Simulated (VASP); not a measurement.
## Sb (Antimony): free energy less that at the narrowest width against gaussian width σ, fitted and tested on a withheld row

System: Sb (Antimony), 2 Sb in the cell, space group R-3m. From the study “Sb (Antimony): convergence with the smearing and SCF solver”.

Method: convergence of PBEsol results with the smearing; plane waves and PAW (VASP 6.6.1). No setting beats the 6.4 s of ALGO = Normal by a fifth or more; the slowest converged run is IMIX = 1, AMIX = 0.2, at 13 s. On a shared host such times are rough.

One cell and one 6×6×6 mesh.

The table, with one value held back:

```tsv
Gaussian width σ (eV)	free energy less that at the narrowest width (meV/atom)
0.01	0.00
0.05	-0.32
0.1	-0.77
0.2	?
0.5	-11.42
```

**Question.** What free energy less that at the narrowest width should the row at gaussian width σ = 0.2 eV hold? Fit a suitable law to the other rows.

**Law.** In a metal whose density of states N is smooth at the Fermi level, smearing lowers the free energy by N σ²/4; the slope and curvature of N add a term in σ⁴, so the fit is a parabola in s = σ². In symbols, F = c0 + c1 s + c2 s², with free energy less that at the narrowest width in meV/atom.

**Fit.** Least squares on 4 rows gives c0 = -0.052947, c1 = -74.8961 and c2 = 117.712.

```tsv
Gaussian width σ (eV)	s	computed	fit	computed − fit
0.01	1.000e-4	0.00	-0.060	0.060
0.05	0.0025	-0.32	-0.239	-0.081
0.1	0.01	-0.77	-0.790	0.020
0.5	0.25	-11.42	-11.420	0.000
```

The linear term gives N = 0.3 states per eV and atom, an average over the width; on a finite mesh the narrowest widths see single levels, not a smooth N.

**Prediction.** At gaussian width σ = 0.2 eV, s = 0.04, so the law predicts -2.860 meV/atom. The computed value is -1.90 meV/atom, 0.960 above the prediction. The row lies between fitted rows, so this is an interpolation.

So the prediction fails: the law follows the fitted rows but not this one.

Measured cost of this study's runs, whether or not they are used above (VASP, SCF, PBEsol, Sb, 2 atoms, k-mesh 6×6×6, cutoff 400 eV): 11 runs, 5.4 to 6.8 s each, on 2 MPI ranks of AMD EPYC 7R43 (Zen 3), shared host.

[Lines on the potential files, build, host, timing and source positions are cut from VASP's logs without a mark.]

[Logs are printed without paths, hosts, clocks, repeated set-up lines and the standing remarks that a program may print on its own settings, such as how far it seeks lower states.]

[Hosts, paths, dates, database ids (printed as entryN), source tags and the programs' standing remarks are cut or masked in the printed files.]

[A measured line is paired with the nearest computed mode of its activity, which favours agreement.]

[In band tables of VASP the shares of atoms and orbitals are scaled to a sum of 1 inside the atoms' spheres.]
